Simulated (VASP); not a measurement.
# Sn7Pd8 (a cell with a defect) in VASP: a series of runs

The runs below take Sn7Pd8 (a cell with a defect) through single point, with PBE.

Program: VASP 6.6.1. These are calculated values, not measurements. Logs are shortened: lines on timing, memory, paths and dates and some standing lists are left out, and cuts for length are marked.

**1. The structure**

The cell holds a defect, 15 atoms: a = 6.385 Å, b = 7.811 Å, c = 6.192 Å, α = 90.00°, β = 90.00°, γ = 90.00°.

**2. Single point, PBE**

INCAR reads:

```
SYSTEM = Sn7Pd8
PREC     = Accurate       ! precision mode
ENCUT    = 520            ! plane-wave cutoff, eV
EDIFF    = 1E-6           ! SCF threshold, eV
ISMEAR   = 1              ! smearing method
SIGMA    = 0.15           ! smearing width, eV
LREAL    = Auto         
LASPH    = .True.         ! aspherical terms in the spheres
NELM     = 100            ! most SCF steps
ALGO     = Fast           ! electronic algorithm
ISIF     = 2              ! what is computed and relaxed
LWAVE    = .False.        ! write WAVECAR
LCHARG   = .False.        ! write CHGCAR
GGA      = PE             ! functional
NBANDS   = 102            ! bands
```

KPOINTS reads:

```
regular mesh
0
Gamma
  2 2 2
  0 0 0
```

POSCAR reads:

```
Sn7Pd8
1.0
    6.3845053100      0.0000000000      0.0000000000
    0.0000000000      7.8111538800      0.0000000000
    0.0000000000      0.0000000000      6.1922618800
Sn Pd
7 8
Direct
    0.6065212279      0.1408414194      0.1506504437
    0.9271172491      0.1332515037      0.7167624829
    0.0750700292      0.3741458746      0.2717121841
    0.3787176739      0.3521570618      0.8185047884
    0.5926535912      0.6466135577      0.2286670085
    0.1087913576      0.8611826247      0.3504664438
    0.6187658727      0.6910946939      0.7453551044
    0.2028760158      0.0907343538      0.0319939634
    0.3086746591      0.1446096207      0.4857149226
    0.6948400518      0.3601814845      0.4886114410
    0.8011585474      0.4213205950      0.9554003230
    0.2121434527      0.6408355381      0.0016520619
    0.2880107245      0.5885465926      0.5161246507
    0.6961219052      0.9336023988      0.4707215322
    0.8437717158      0.8756867558      1.0080022649
```

Potentials or basis: VASP PAW PBE potentials, release 64 (Sn_d, Pd).

Started as:

```
> cat potpaw_PBE.64/Sn_d/POTCAR potpaw_PBE.64/Pd/POTCAR > POTCAR
> mpirun -np 1 vasp_std > vasp.out
```

OUTCAR:

```text
SYSTEM = Sn7Pd8
   PREC = Accurate
   ENCUT = 520
   EDIFF = 1E-6
   ISMEAR = 1
   LREAL = Auto
   LASPH = .True.
   NELM = 100
   ISIF = 2
   GGA = PE

 ion  position               nearest neighbor table
   1  0.607  0.141  0.151-  14 2.62   8 2.71  15 2.71  10 2.76  11 2.79   9 2.81   4 3.01   2 3.38
                             3 3.58
   2  0.927  0.133  0.717-  14 2.63   8 2.65  10 2.71  15 2.75  11 2.81   9 2.83   6 3.32   1 3.38
                             4 3.41   3 3.47
   3  0.075  0.374  0.272-  13 2.64  11 2.65   9 2.68  10 2.78   8 2.79  12 2.81   4 3.42   2 3.47
                             1 3.58   5 3.75
   4  0.379  0.352  0.819-   9 2.66   8 2.68  13 2.69  12 2.74  10 2.87  11 2.88   1 3.01   7 3.09
                             2 3.41   3 3.42   5 3.69
   5  0.593  0.647  0.229-  13 2.68  15 2.76  14 2.78  11 2.78  12 2.81  10 2.83   7 3.02   7 3.22
                             6 3.59   4 3.69   3 3.75
   6  0.109  0.861  0.350-  13 2.63   9 2.69  15 2.72   8 2.73  14 2.80  12 2.84   2 3.32   5 3.59

   7  0.619  0.691  0.745-  14 2.59  15 2.61  13 2.67  11 2.74   5 3.02  12 3.07  10 3.07   4 3.09
                             5 3.22
   8  0.203  0.091  0.032-   2 2.65   4 2.68   1 2.71   6 2.73   3 2.79  15 2.85   9 2.92
   9  0.309  0.145  0.486-   4 2.66   3 2.68   6 2.69   1 2.81   2 2.83   8 2.92  14 2.97  10 2.99

  10  0.695  0.360  0.489-   2 2.71   1 2.76   3 2.78   5 2.83   4 2.87   9 2.99  11 3.01   7 3.07
                            13 3.16  14 3.33  11 3.40
  11  0.801  0.421  0.955-   3 2.65   7 2.74   5 2.78   1 2.79   2 2.81   4 2.88  10 3.01  12 3.15
                            10 3.40
  12  0.212  0.641  0.002-   4 2.74   5 2.81   3 2.81   6 2.84  15 2.98   7 3.07  13 3.07  11 3.15
                            13 3.25
  13  0.288  0.589  0.516-   6 2.63   3 2.64   7 2.67   5 2.68   4 2.69  12 3.07  10 3.16  12 3.25

  14  0.696  0.934  0.471-   7 2.59   1 2.62   2 2.63   5 2.78   6 2.80   9 2.97  15 3.05  10 3.33

  15  0.844  0.876  0.008-   7 2.61   1 2.71   6 2.72   2 2.75   5 2.76   8 2.85  12 2.98  14 3.05

  LATTYP: Found a simple orthorhombic cell.
 ALAT       =     6.1922618800
 B/A-ratio  =     1.0310457525
 C/A-ratio  =     1.2614379093

  Lattice vectors:

 A1 = (   0.0000000000,   0.0000000000,   6.1922618800)
 A2 = (   6.3845053100,   0.0000000000,   0.0000000000)
 A3 = (   0.0000000000,   7.8111538800,   0.0000000000)

Analysis of symmetry for initial positions (statically):
=====================================================================
 Subroutine PRICEL returns:
 Original cell was already a primitive cell.

 Routine SETGRP: Setting up the symmetry group for a
 simple orthorhombic supercell.

 Subroutine GETGRP returns: Found  1 space group operations
 (whereof  1 operations were pure point group operations)
 out of a pool of  8 trial point group operations.

The static configuration has the point symmetry C_1 .

Analysis of symmetry for dynamics (positions and initial velocities):
=====================================================================
 Subroutine PRICEL returns:
 Original cell was already a primitive cell.

 Routine SETGRP: Setting up the symmetry group for a
 simple orthorhombic supercell.

 Subroutine GETGRP returns: Found  1 space group operations
 (whereof  1 operations were pure point group operations)
 out of a pool of  8 trial point group operations.

The dynamic configuration has the point symmetry C_1 .

 Subroutine INISYM returns: Found  1 space group operations
 (whereof  1 operations are pure point group operations),
 and found     1 'primitive' translations

----------------------------------------------------------------------------------------

                                     Primitive cell

  volume of cell :     308.8103

  direct lattice vectors                    reciprocal lattice vectors
     6.384505310  0.000000000  0.000000000     0.156629206  0.000000000  0.000000000
     0.000000000  7.811153880  0.000000000     0.000000000  0.128022059  0.000000000
     0.000000000  0.000000000  6.192261880     0.000000000  0.000000000  0.161491878

  length of vectors
     6.384505310  7.811153880  6.192261880     0.156629206  0.128022059  0.161491878

  position of ions in fractional coordinates (direct lattice)
     0.606521228  0.140841419  0.150650444
     0.927117249  0.133251504  0.716762483
     0.075070029  0.374145875  0.271712184
     0.378717674  0.352157062  0.818504788
     0.592653591  0.646613558  0.228667008
     0.108791358  0.861182625  0.350466444
     0.618765873  0.691094694  0.745355104
     0.202876016  0.090734354  0.031993963
     0.308674659  0.144609621  0.485714923
     0.694840052  0.360181485  0.488611441
     0.801158547  0.421320595  0.955400323
     0.212143453  0.640835538  0.001652062
     0.288010724  0.588546593  0.516124651
     0.696121905  0.933602399  0.470721532
     0.843771716  0.875686756  0.008002265

  ion indices of the primitive-cell ions
   primitive index   ion index
                 1           1
                 2           2
                 3           3
                 4           4
                 5           5
                 6           6
                 7           7
                 8           8
                 9           9
                10          10
                11          11
                12          12
                13          13
                14          14
                15          15

----------------------------------------------------------------------------------------

 KPOINTS: regular mesh

Automatic generation of k-mesh.
 Grid dimensions read from file:
 generate k-points for:    2    2    2

 Generating k-lattice:

  Cartesian coordinates                     Fractional coordinates (reciprocal lattice)
     0.078314603  0.000000000  0.000000000     0.500000000  0.000000000  0.000000000
     0.000000000  0.064011029  0.000000000     0.000000000  0.500000000  0.000000000
     0.000000000  0.000000000  0.080745939     0.000000000  0.000000000  0.500000000

  Length of vectors
     0.078314603  0.064011029  0.080745939

  Shift w.r.t. Gamma in fractional coordinates (k-lattice)
     0.000000000  0.000000000  0.000000000

 Subroutine IBZKPT returns following result:
 ===========================================

 Found      8 irreducible k-points:

 Following reciprocal coordinates:
            Coordinates               Weight
  0.000000  0.000000  0.000000      1.000000
  0.500000  0.000000  0.000000      1.000000
  0.000000  0.500000  0.000000      1.000000
  0.500000  0.500000  0.000000      1.000000
  0.000000  0.000000  0.500000      1.000000
  0.500000  0.000000  0.500000      1.000000
  0.000000  0.500000  0.500000      1.000000
  0.500000  0.500000  0.500000      1.000000
   k-points           NKPTS =      8   k-points in BZ     NKDIM =      8   number of bands    NBANDS=    102
   number of dos      NEDOS =    301   number of ions     NIONS =     15
   total plane-waves  NPLWV = 138240
   dimension x,y,z NGX =    48 NGY =   60 NGZ =   48
   dimension x,y,z NGXF=    96 NGYF=  120 NGZF=   96
   ions per type =               7   8
   NGX,Y,Z   is equivalent  to a cutoff of  12.50, 12.77, 12.89 a.u.
   NGXF,Y,Z  is equivalent  to a cutoff of  25.00, 25.54, 25.77 a.u.
 SYSTEM =  Sn7Pd8
   PREC   = accura    normal or accurate (medium, high low for compatibility)
   ISTART =      0    job   : 0-new  1-cont  2-samecut
   ICHARG =      2    charge: 1-file 2-atom 10-const
   ISPIN  =      1    spin polarized calculation?
   LNONCOLLINEAR =      F non collinear calculations
   LSORBIT =      F    spin-orbit coupling
   LASPH  =      T    aspherical Exc in radial PAW
   ENCUT  =  520.0 eV  38.22 Ry    6.18 a.u.  11.87 14.52 11.51*2*pi/ulx,y,z
   NELM   =    100;   NELMIN=  2; NELMDL= -5     # of ELM steps
   EDIFF  = 0.1E-05   stopping-criterion for ELM
   LREAL  =      T    real-space projection
   EDIFFG = 0.1E-04   stopping-criterion for IOM
   NSW    =      0    number of steps for IOM
   IBRION =     -1    ionic relax: 0-MD 1-quasi-New 2-CG
   NFREE  =      0    steps in history (QN), initial steepest desc. (CG)
   ISIF   =      2    stress and relaxation
   ISYM   =      2    0-nonsym 1-usesym 2-fastsym
   POTIM  = 0.5000    time-step for ionic-motion
   TEBEG  =    0.0;   TEEND  =   0.0 temperature during run
   PSTRESS=    0.0 pullay stress
   NELECT =     178.0000    total number of electrons
   NUPDOWN=      -1.0000    fix difference up-down
   EMIN   =  10.00;   EMAX   =-10.00  energy-range for DOS
   EFERMI =   0.00;   METHOD = LEGACY
   ISMEAR =     1;   SIGMA  =   0.15  broadening in eV -4-tet -1-fermi 0-gaus
   EFERMI_NEDOS =   21; number of points for ismear=-14 and -15
   IALGO  =     68    algorithm
   IMIX   =      4    mixing-type and parameters
     AMIX     =   0.40;   BMIX     =  1.00
     AMIX_MAG =   1.60;   BMIX_MAG =  1.00
  volume/ion in A,a.u.               =      20.59       138.93
  Fermi-wavevector in a.u.,A,eV,Ry     =   1.362441  2.574639 25.255738  1.856244
  Thomas-Fermi vector in A             =   2.488930
   LORBIT       =      0    0 simple, 1 ext, 2 COOP (PROOUT), +10 PAW based schemes
   GGA     = PE    functional components
   LHFCALC =     F    Hartree Fock is set to
   AEXX    =    0.0000 exact exchange contribution
   IVDW    =     0    specifies the selected vdW correction
   LEPSILON=     F    determine dielectric tensor
   LRPA    =     F    only Hartree local field effects (RPA)
 non-spin polarized calculation
 RMM-DIIS sequential band-by-band and
 Methfessel and Paxton  Order N= 1 SIGMA  =   0.15
  energy-cutoff  :      520.00
  volume of cell :      308.81
 maximum number of plane-waves:      8352
 NGX is ok and might be reduce to    48
   NGX = 23   NGY = 29   NGZ = 23

 number of electron     178.0000006 magnetization

 Free energy of the ion-electron system (eV)
  ---------------------------------------------------
  ext. energy  EPLUGINS =         0.00000000
  ---------------------------------------------------
  free energy    TOTEN  =       -74.00213848 eV

  energy without entropy =      -74.00207127  energy(sigma->0) =      -74.00211607

 E-fermi :   8.7468     XC(G=0): -11.3142

 val. band max:        8.7014404580   @ k =   0.5000   0.5000   0.0000
 cond. band min:       8.7553765749   @ k =   0.0000   0.5000   0.0000
 fundamental gap:      0.0539361168
 Fermi energy:         8.7467828159

 k-point     1 :       0.0000    0.0000    0.0000
  band No.  band energies     occupation
      1     -13.1026      2.00000
      2     -13.0227      2.00000
      3     -13.0033      2.00000
      4     -12.9625      2.00000
      5     -12.9354      2.00000
      6     -12.9080      2.00000
[... 93 lines left out ...]
    100      11.9482      0.00000
    101      12.3673      0.00000

 k-point     2 :       0.5000    0.0000    0.0000
  band No.  band energies     occupation
      1     -13.1027      2.00000
      2     -13.0226      2.00000
      3     -13.0033      2.00000
      4     -12.9624      2.00000
      5     -12.9371      2.00000
      6     -12.9087      2.00000
[... 717 lines left out ...]
    100      11.7032     -0.00000
    101      12.0403      0.00000
 [bands above 101 left out]

------------------------ aborting loop because EDIFF is reached ----------------------------------------

  FORCE on cell =-STRESS in cart. coord.  units (eV):
  Direction    XX          YY          ZZ          XY          YZ          ZX
  --------------------------------------------------------------------------------------
  -------------------------------------------------------------------------------------
  Total       -0.1444836      5.8248605      3.7735458      2.6796022     -1.8126456      4.7309016
  in kB       -0.7496136     30.2206883     19.5780055     13.9023799     -9.4044136     24.5449829
  external PRESSURE =      16.3496934 kB  Pullay stress =       0.0000000 kB

 VOLUME and BASIS-vectors are now :
 -----------------------------------------------------------------------------
  energy-cutoff  :      520.00
  volume of cell :      308.81
      direct lattice vectors                 reciprocal lattice vectors
     6.384505310  0.000000000  0.000000000     0.156629206  0.000000000  0.000000000
     0.000000000  7.811153880  0.000000000     0.000000000  0.128022059  0.000000000
     0.000000000  0.000000000  6.192261880     0.000000000  0.000000000  0.161491878

 POSITION                                       TOTAL-FORCE (eV/Angst)
 -----------------------------------------------------------------------------------
      3.87234      1.10013      0.93287        -0.004367      0.011424     -0.006989
      5.91918      1.04085      4.43838        -0.000643     -0.013556      0.020362
      0.47929      2.92251      1.68251         0.002101     -0.008805      0.002892
      2.41793      2.75075      5.06840         0.000012     -0.006554      0.016042
      3.78380      5.05080      1.41597        -0.000580      0.005917      0.001667
      0.69458      6.72683      2.17018        -0.002785     -0.011326     -0.010318
      3.95051      5.39825      4.61543         0.010803      0.010255     -0.031064
      1.29526      0.70874      0.19811         0.003336     -0.008689      0.000586
      1.97074      1.12957      3.00767         0.009142     -0.005419     -0.002780
      4.43621      2.81343      3.02561        -0.006913      0.000023      0.005653
      5.11500      3.29100      5.91609        -0.005774     -0.005436     -0.004445
      1.35443      5.00566      0.01023        -0.003955      0.007116     -0.001740
      1.83881      4.59723      3.19598        -0.002194      0.008141     -0.006986
      4.44439      7.29251      2.91483        -0.006046     -0.007461      0.004660
      5.38706      6.84012      0.04955         0.007864      0.024370      0.012460
 -----------------------------------------------------------------------------------
    total drift:                               -0.005739      0.011169      0.011226

  FREE ENERGIE OF THE ION-ELECTRON SYSTEM (eV)
  ---------------------------------------------------
  free  energy   TOTEN  =       -74.0021384778 eV

  energy  without entropy=      -74.0020712652  energy(sigma->0) =      -74.00211607
```

Run time: 3.8 min. Hardware: 1 thread of AMD EPYC 9R45 (Zen 5), shared host; peak memory 0.41 GiB.

What came out:

```yaml
Free_energy: -74.0021 eV
Pressure: 1.6 GPa
Largest_force: 0.034 eV/Å
Band_gap_on_the_k_mesh: none (metal or under the smearing width)
```

Forces in eV/Å, atoms in the order of the input:
```
Sn  -0.004  0.011 -0.007
Sn  -0.001 -0.014  0.020
Sn   0.002 -0.009  0.003
Sn   0.000 -0.007  0.016
Sn  -0.001  0.006  0.002
Sn  -0.003 -0.011 -0.010
Sn   0.011  0.010 -0.031
Pd   0.003 -0.009  0.001
Pd   0.009 -0.005 -0.003
Pd  -0.007  0.000  0.006
Pd  -0.006 -0.005 -0.004
Pd  -0.004  0.007 -0.002
Pd  -0.002  0.008 -0.007
Pd  -0.006 -0.007  0.005
Pd   0.008  0.024  0.012
```

Levels at points of the mesh, in eV from the Fermi level:
```
           k point  band 85  band 86  band 87  band 88  band 89  band 90  band 91  band 92  band 93  band 94
(0.00, 0.00, 0.00)    -1.36    -1.10    -0.90    -0.70    -0.47    -0.16    -0.13     0.10     0.96     1.27
(0.50, 0.00, 0.00)    -1.33    -1.17    -1.09    -0.92    -0.58     0.28     0.67     1.01     1.12     1.24
(0.00, 0.50, 0.00)    -1.30    -1.17    -0.73    -0.43     0.01     0.28     0.47     0.71     0.96     1.17
(0.50, 0.50, 0.00)    -1.25    -1.14    -1.01    -0.70    -0.48    -0.33    -0.05     0.77     1.01     1.62
(0.00, 0.00, 0.50)    -1.66    -1.22    -0.99    -0.80    -0.58     0.25     0.40     0.70     1.01     1.32
(0.50, 0.00, 0.50)    -1.92    -1.76    -1.70     0.45     0.54     0.90     1.28     2.06     2.17     2.30
(0.00, 0.50, 0.50)    -1.40    -1.18    -1.02    -0.78    -0.32    -0.05     0.32     0.99     1.30     1.52
(0.50, 0.50, 0.50)    -0.86    -0.41    -0.20     0.22     0.30     0.65     0.79     1.09     1.36     1.54
```

Caveat: the k mesh is coarse (spacing up to 0.51 Å⁻¹), so the values aren't converged.

(Part 1 of 2 ends here.)
